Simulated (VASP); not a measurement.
# NbRu (P4/mmm) in VASP: single point with r2SCAN

Aim: the single point of NbRu with r2SCAN.

All numbers are computed with VASP 6.6.1; they aren't measurements. Logs are shortened: lines on timing, memory, paths and dates and some standing lists are left out, and cuts for length are marked.

## 1. The structure

It takes space group P4/mmm (No. 123, tetragonal). Conventional cell: a = 3.000 Å, b = 3.000 Å, c = 3.380 Å, α = 90.00°, β = 90.00°, γ = 90.00°. Nb (site symmetry 4/mmm) has 8 Ru at 2.71 Å and 4 Nb at 3.00 Å as nearest neighbours. Around Ru (site symmetry 4/mmm) lie 8 Nb at 2.71 Å and 4 Ru at 3.00 Å.

## 2. Single point, r2SCAN

Input file POSCAR:

```
NbRu
1.0
    3.0000000000      0.0000000000      0.0000000000
    0.0000000000      3.0000000000      0.0000000000
    0.0000000000      0.0000000000      3.3800000000
Nb Ru
1 1
Direct
    0.0000000000      0.0000000000      0.0000000000
    0.5000000000      0.5000000000      0.5000000000
```

Input file INCAR.step1:

```
ALGO = Normal ; EDIFF = 1E-4
ENCUT = 520 ; GGA = PE
ISMEAR = 0 ; LASPH = True
LCHARG = False ; LREAL = False
LWAVE = True ; NBANDS = 20
NELM = 100 ; PREC = Accurate
SIGMA = 0.1
```

Input file INCAR.step2:

```
ALGO = Normal ; EDIFF = 1E-6
ENCUT = 520 ; ISIF = 2
ISMEAR = 0 ; ISTART = 1
LASPH = True ; LCHARG = True
LELF = True ; LMIXTAU = True
LREAL = False ; LVHAR = True
LWAVE = False ; METAGGA = R2SCAN
NBANDS = 20 ; NELM = 100
PREC = Accurate ; SIGMA = 0.1
```

Input file KPOINTS:

```
k-points
0
Gamma
  6 6 6
```

Potentials or basis: VASP PAW PBE potentials, release 64 (Nb_sv, Ru_pv).

On the command line:

```console
$ cat potpaw_PBE.64/Nb_sv/POTCAR potpaw_PBE.64/Ru_pv/POTCAR > POTCAR
$ cp INCAR.step1 INCAR
$ mpirun -np 1 vasp_std > vasp.out
$ cp INCAR.step2 INCAR
$ mpirun -np 1 vasp_std > vasp.out
```

OUTCAR:

```text
EDIFF = 1E-6
   ENCUT = 520
   ISIF = 2
   ISMEAR = 0
   ISTART = 1
   LASPH = True
   LREAL = False
   METAGGA = R2SCAN
   NELM = 100
   PREC = Accurate

 ion  position               nearest neighbor table
   1  0.000  0.000  0.000-   2 2.71   2 2.71   2 2.71   2 2.71   2 2.71   2 2.71   2 2.71   2 2.71

   2  0.500  0.500  0.500-   1 2.71   1 2.71   1 2.71   1 2.71   1 2.71   1 2.71   1 2.71   1 2.71

  LATTYP: Found a simple tetragonal cell.
 ALAT       =     3.0000000000
 C/A-ratio  =     1.1266666667

  Lattice vectors:

 A1 = (   3.0000000000,   0.0000000000,   0.0000000000)
 A2 = (   0.0000000000,   3.0000000000,   0.0000000000)
 A3 = (   0.0000000000,   0.0000000000,   3.3800000000)

Analysis of symmetry for initial positions (statically):
=====================================================================
 Subroutine PRICEL returns:
 Original cell was already a primitive cell.

 Routine SETGRP: Setting up the symmetry group for a
 simple tetragonal supercell.

 Subroutine GETGRP returns: Found 16 space group operations
 (whereof 16 operations were pure point group operations)
 out of a pool of 16 trial point group operations.

The static configuration has the point symmetry D_4h.

Analysis of symmetry for dynamics (positions and initial velocities):
=====================================================================
 Subroutine PRICEL returns:
 Original cell was already a primitive cell.

 Routine SETGRP: Setting up the symmetry group for a
 simple tetragonal supercell.

 Subroutine GETGRP returns: Found 16 space group operations
 (whereof 16 operations were pure point group operations)
 out of a pool of 16 trial point group operations.

The dynamic configuration has the point symmetry D_4h.

 Subroutine INISYM returns: Found 16 space group operations
 (whereof 16 operations are pure point group operations),
 and found     1 'primitive' translations

----------------------------------------------------------------------------------------

                                     Primitive cell

  volume of cell :      30.4200

  direct lattice vectors                    reciprocal lattice vectors
     3.000000000  0.000000000  0.000000000     0.333333333  0.000000000  0.000000000
     0.000000000  3.000000000  0.000000000     0.000000000  0.333333333  0.000000000
     0.000000000  0.000000000  3.380000000     0.000000000  0.000000000  0.295857988

  length of vectors
     3.000000000  3.000000000  3.380000000     0.333333333  0.333333333  0.295857988

  position of ions in fractional coordinates (direct lattice)
     0.000000000  0.000000000  0.000000000
     0.500000000  0.500000000  0.500000000

  ion indices of the primitive-cell ions
   primitive index   ion index
                 1           1
                 2           2

----------------------------------------------------------------------------------------

 KPOINTS: k-points

Automatic generation of k-mesh.
 Grid dimensions read from file:
 generate k-points for:    6    6    6

 Generating k-lattice:

  Cartesian coordinates                     Fractional coordinates (reciprocal lattice)
     0.055555556  0.000000000  0.000000000     0.166666667  0.000000000  0.000000000
     0.000000000  0.055555556  0.000000000     0.000000000  0.166666667  0.000000000
     0.000000000  0.000000000  0.049309665     0.000000000  0.000000000  0.166666667

  Length of vectors
     0.055555556  0.055555556  0.049309665

  Shift w.r.t. Gamma in fractional coordinates (k-lattice)
     0.000000000  0.000000000  0.000000000

 Subroutine IBZKPT returns following result:
 ===========================================

 Found     40 irreducible k-points:

 Following reciprocal coordinates:
            Coordinates               Weight
  0.000000  0.000000  0.000000      1.000000
  0.166667  0.000000  0.000000      4.000000
  0.333333  0.000000  0.000000      4.000000
  0.500000  0.000000  0.000000      2.000000
  0.166667  0.166667  0.000000      4.000000
  0.333333  0.166667  0.000000      8.000000
[... 16 lines left out ...]
  0.333333  0.000000  0.333333      8.000000
  0.500000  0.000000  0.333333      4.000000
 [... further k-points ...]
   k-points           NKPTS =     40   k-points in BZ     NKDIM =     40   number of bands    NBANDS=     20
   number of dos      NEDOS =    301   number of ions     NIONS =      2
   total plane-waves  NPLWV =  16128
   dimension x,y,z NGX =    24 NGY =   24 NGZ =   28
   dimension x,y,z NGXF=    48 NGYF=   48 NGZF=   56
   ions per type =               1   1
   NGX,Y,Z   is equivalent  to a cutoff of  13.30, 13.30, 13.77 a.u.
   NGXF,Y,Z  is equivalent  to a cutoff of  26.60, 26.60, 27.54 a.u.
 SYSTEM =  unknown system
   PREC   = accura    normal or accurate (medium, high low for compatibility)
   ISTART =      1    job   : 0-new  1-cont  2-samecut
   ICHARG =      0    charge: 1-file 2-atom 10-const
   ISPIN  =      1    spin polarized calculation?
   LNONCOLLINEAR =      F non collinear calculations
   LSORBIT =      F    spin-orbit coupling
   LASPH  =      T    aspherical Exc in radial PAW
   ENCUT  =  520.0 eV  38.22 Ry    6.18 a.u.   5.58  5.58  6.28*2*pi/ulx,y,z
   NELM   =    100;   NELMIN=  2; NELMDL=  0     # of ELM steps
   EDIFF  = 0.1E-05   stopping-criterion for ELM
   LREAL  =      F    real-space projection
   EDIFFG = 0.1E-04   stopping-criterion for IOM
   NSW    =      0    number of steps for IOM
   IBRION =     -1    ionic relax: 0-MD 1-quasi-New 2-CG
   NFREE  =      0    steps in history (QN), initial steepest desc. (CG)
   ISIF   =      2    stress and relaxation
   ISYM   =      2    0-nonsym 1-usesym 2-fastsym
   POTIM  = 0.5000    time-step for ionic-motion
   TEBEG  =    0.0;   TEEND  =   0.0 temperature during run
   PSTRESS=    0.0 pullay stress
   NELECT =      27.0000    total number of electrons
   NUPDOWN=      -1.0000    fix difference up-down
   EMIN   =  10.00;   EMAX   =-10.00  energy-range for DOS
   EFERMI =   0.00;   METHOD = LEGACY
   ISMEAR =     0;   SIGMA  =   0.10  broadening in eV -4-tet -1-fermi 0-gaus
   EFERMI_NEDOS =   21; number of points for ismear=-14 and -15
   IALGO  =     38    algorithm
   IMIX   =      4    mixing-type and parameters
     AMIX     =   0.40;   BMIX     =  1.00
     AMIX_MAG =   1.60;   BMIX_MAG =  1.00
  volume/ion in A,a.u.               =      15.21       102.64
  Fermi-wavevector in a.u.,A,eV,Ry     =   1.573293  2.973093 33.677844  2.475252
  Thomas-Fermi vector in A             =   2.674599
   LORBIT       =      0    0 simple, 1 ext, 2 COOP (PROOUT), +10 PAW based schemes
   METAGGA = R2SCAN    functional components
   LHFCALC =     F    Hartree Fock is set to
   AEXX    =    0.0000 exact exchange contribution
   IVDW    =     0    specifies the selected vdW correction
   LEPSILON=     F    determine dielectric tensor
   LRPA    =     F    only Hartree local field effects (RPA)
 non-spin polarized calculation
 Gauss-broadening in eV      SIGMA  =   0.10
  energy-cutoff  :      520.00
  volume of cell :       30.42
 maximum number of plane-waves:       836
 NGX is ok and might be reduce to    24
   NGX = 11   NGY = 11   NGZ = 13

 number of electron      27.0000001 magnetization

 Free energy of the ion-electron system (eV)
  ---------------------------------------------------
  ext. energy  EPLUGINS =         0.00000000
  ---------------------------------------------------
  free energy    TOTEN  =       -50.71489178 eV

  energy without entropy =      -50.70270427  energy(sigma->0) =      -50.70879802

 E-fermi :  13.0323     XC(G=0): -14.6461

 val. band max:       13.0056475185   @ k =   0.3333   0.1667   0.0000
 cond. band min:      13.0527591516   @ k =   0.1667   0.1667   0.3333
 fundamental gap:      0.0471116331
 Fermi energy:        13.0323465222

 k-point     1 :       0.0000    0.0000    0.0000
  band No.  band energies     occupation
      1     -44.1838      2.00000
      2     -31.3420      2.00000
      3     -31.2333      2.00000
      4     -31.2333      2.00000
      5     -19.3938      2.00000
      6     -19.2114      2.00000
[... 12 lines left out ...]
     19      20.2540      0.00000
     20      21.8297      0.00000

 k-point     2 :       0.1667    0.0000    0.0000
  band No.  band energies     occupation
      1     -44.1687      2.00000
      2     -31.3333      2.00000
      3     -31.2814      2.00000
      4     -31.2268      2.00000
      5     -19.3935      2.00000
      6     -19.3904      2.00000
[... 12 lines left out ...]
     19      21.7708      0.00000
     20      21.8474      0.00000

 k-point     3 :       0.3333    0.0000    0.0000
  band No.  band energies     occupation
      1     -44.1382      2.00000
      2     -31.3765      2.00000
      3     -31.3161      2.00000
      4     -31.2140      2.00000
      5     -19.7446      2.00000
      6     -19.3836      2.00000
[... 12 lines left out ...]
     19      19.3718      0.00000
     20      21.7784      0.00000

 k-point     4 :       0.5000    0.0000    0.0000
  band No.  band energies     occupation
      1     -44.1228      2.00000
      2     -31.4235      2.00000
      3     -31.3074      2.00000
      4     -31.2076      2.00000
      5     -19.9143      2.00000
      6     -19.3802      2.00000
[... 12 lines left out ...]
     19      18.8953      0.00000
     20      21.7782      0.00000

 k-point     5 :       0.1667    0.1667    0.0000
  band No.  band energies     occupation
      1     -44.1528      2.00000
      2     -31.3254      2.00000
      3     -31.2833      2.00000
      4     -31.2711      2.00000
      5     -19.3990      2.00000
      6     -19.3826      2.00000
[... 12 lines left out ...]
     19      21.7778      0.00000
     20      22.9095      0.00000
[... 353 lines left out ...]
      6     -19.2221      2.00000
[... 12 lines left out ...]
     19      16.9671      0.00000
     20      21.7781      0.00000

 k-point    22 :       0.1667    0.0000    0.3333
  band No.  band energies     occupation
      1     -44.1607      2.00000
      2     -31.3647      2.00000
      3     -31.2803      2.00000
      4     -31.2196      2.00000
      5     -19.5786      2.00000
      6     -19.3788      2.00000
[... 12 lines left out ...]
     19      18.2044      0.00000
     20      21.7780      0.00000

 k-point    23 :       0.3333    0.0000    0.3333
  band No.  band energies     occupation
      1     -44.1252      2.00000
      2     -31.3950      2.00000
      3     -31.3644      2.00000
      4     -31.2088      2.00000
      5     -19.6921      2.00000
      6     -19.5120      2.00000
[... 12 lines left out ...]
     19      18.8655      0.00000
     20      21.7777      0.00000

 k-point    24 :       0.5000    0.0000    0.3333
  band No.  band energies     occupation
      1     -44.1073      2.00000
      2     -31.4470      2.00000
      3     -31.3690      2.00000
      4     -31.2034      2.00000
      5     -19.8379      2.00000
      6     -19.4845      2.00000
[... 12 lines left out ...]
     19      17.9645      0.00000
     20      21.7777      0.00000

 [... further k-points ...]

------------------------ aborting loop because EDIFF is reached ----------------------------------------

  FORCE on cell =-STRESS in cart. coord.  units (eV):
  Direction    XX          YY          ZZ          XY          YZ          ZX
  --------------------------------------------------------------------------------------
  -------------------------------------------------------------------------------------
  Total        2.0688820      2.0688820      1.6722061      0.0000000      0.0000000      0.0000000
  in kB      108.9650193    108.9650193     88.0726709      0.0000000      0.0000000      0.0000000
  external PRESSURE =     102.0009032 kB  Pullay stress =       0.0000000 kB

 VOLUME and BASIS-vectors are now :
 -----------------------------------------------------------------------------
  energy-cutoff  :      520.00
  volume of cell :       30.42
      direct lattice vectors                 reciprocal lattice vectors
     3.000000000  0.000000000  0.000000000     0.333333333  0.000000000  0.000000000
     0.000000000  3.000000000  0.000000000     0.000000000  0.333333333  0.000000000
     0.000000000  0.000000000  3.380000000     0.000000000  0.000000000  0.295857988

 POSITION                                       TOTAL-FORCE (eV/Angst)
 -----------------------------------------------------------------------------------
      0.00000      0.00000      0.00000         0.000000      0.000000      0.000000
      1.50000      1.50000      1.69000         0.000000      0.000000      0.000000
 -----------------------------------------------------------------------------------
    total drift:                                0.000000      0.000000     -0.000000

  FREE ENERGIE OF THE ION-ELECTRON SYSTEM (eV)
  ---------------------------------------------------
  free  energy   TOTEN  =       -50.7148917773 eV

  energy  without entropy=      -50.7027042702  energy(sigma->0) =      -50.70879802
```

Run time: 59 s. Hardware: 1 thread of Intel Xeon Platinum 8259CL at 2.50GHz (Skylake/Cascade Lake), shared host; peak memory 0.16 GiB.

Results:

```
Free energy            : -50.7149 eV
Pressure               : 10.2 GPa
Band gap on the k mesh : none (metal or under the smearing width)
```

Stress tensor (GPa, compression positive):
```
10.90  0.00  0.00
 0.00 10.90  0.00
 0.00  0.00  8.81
```

Caveat: the PAW data sets were made with another functional, which shifts forces and pressure a little.
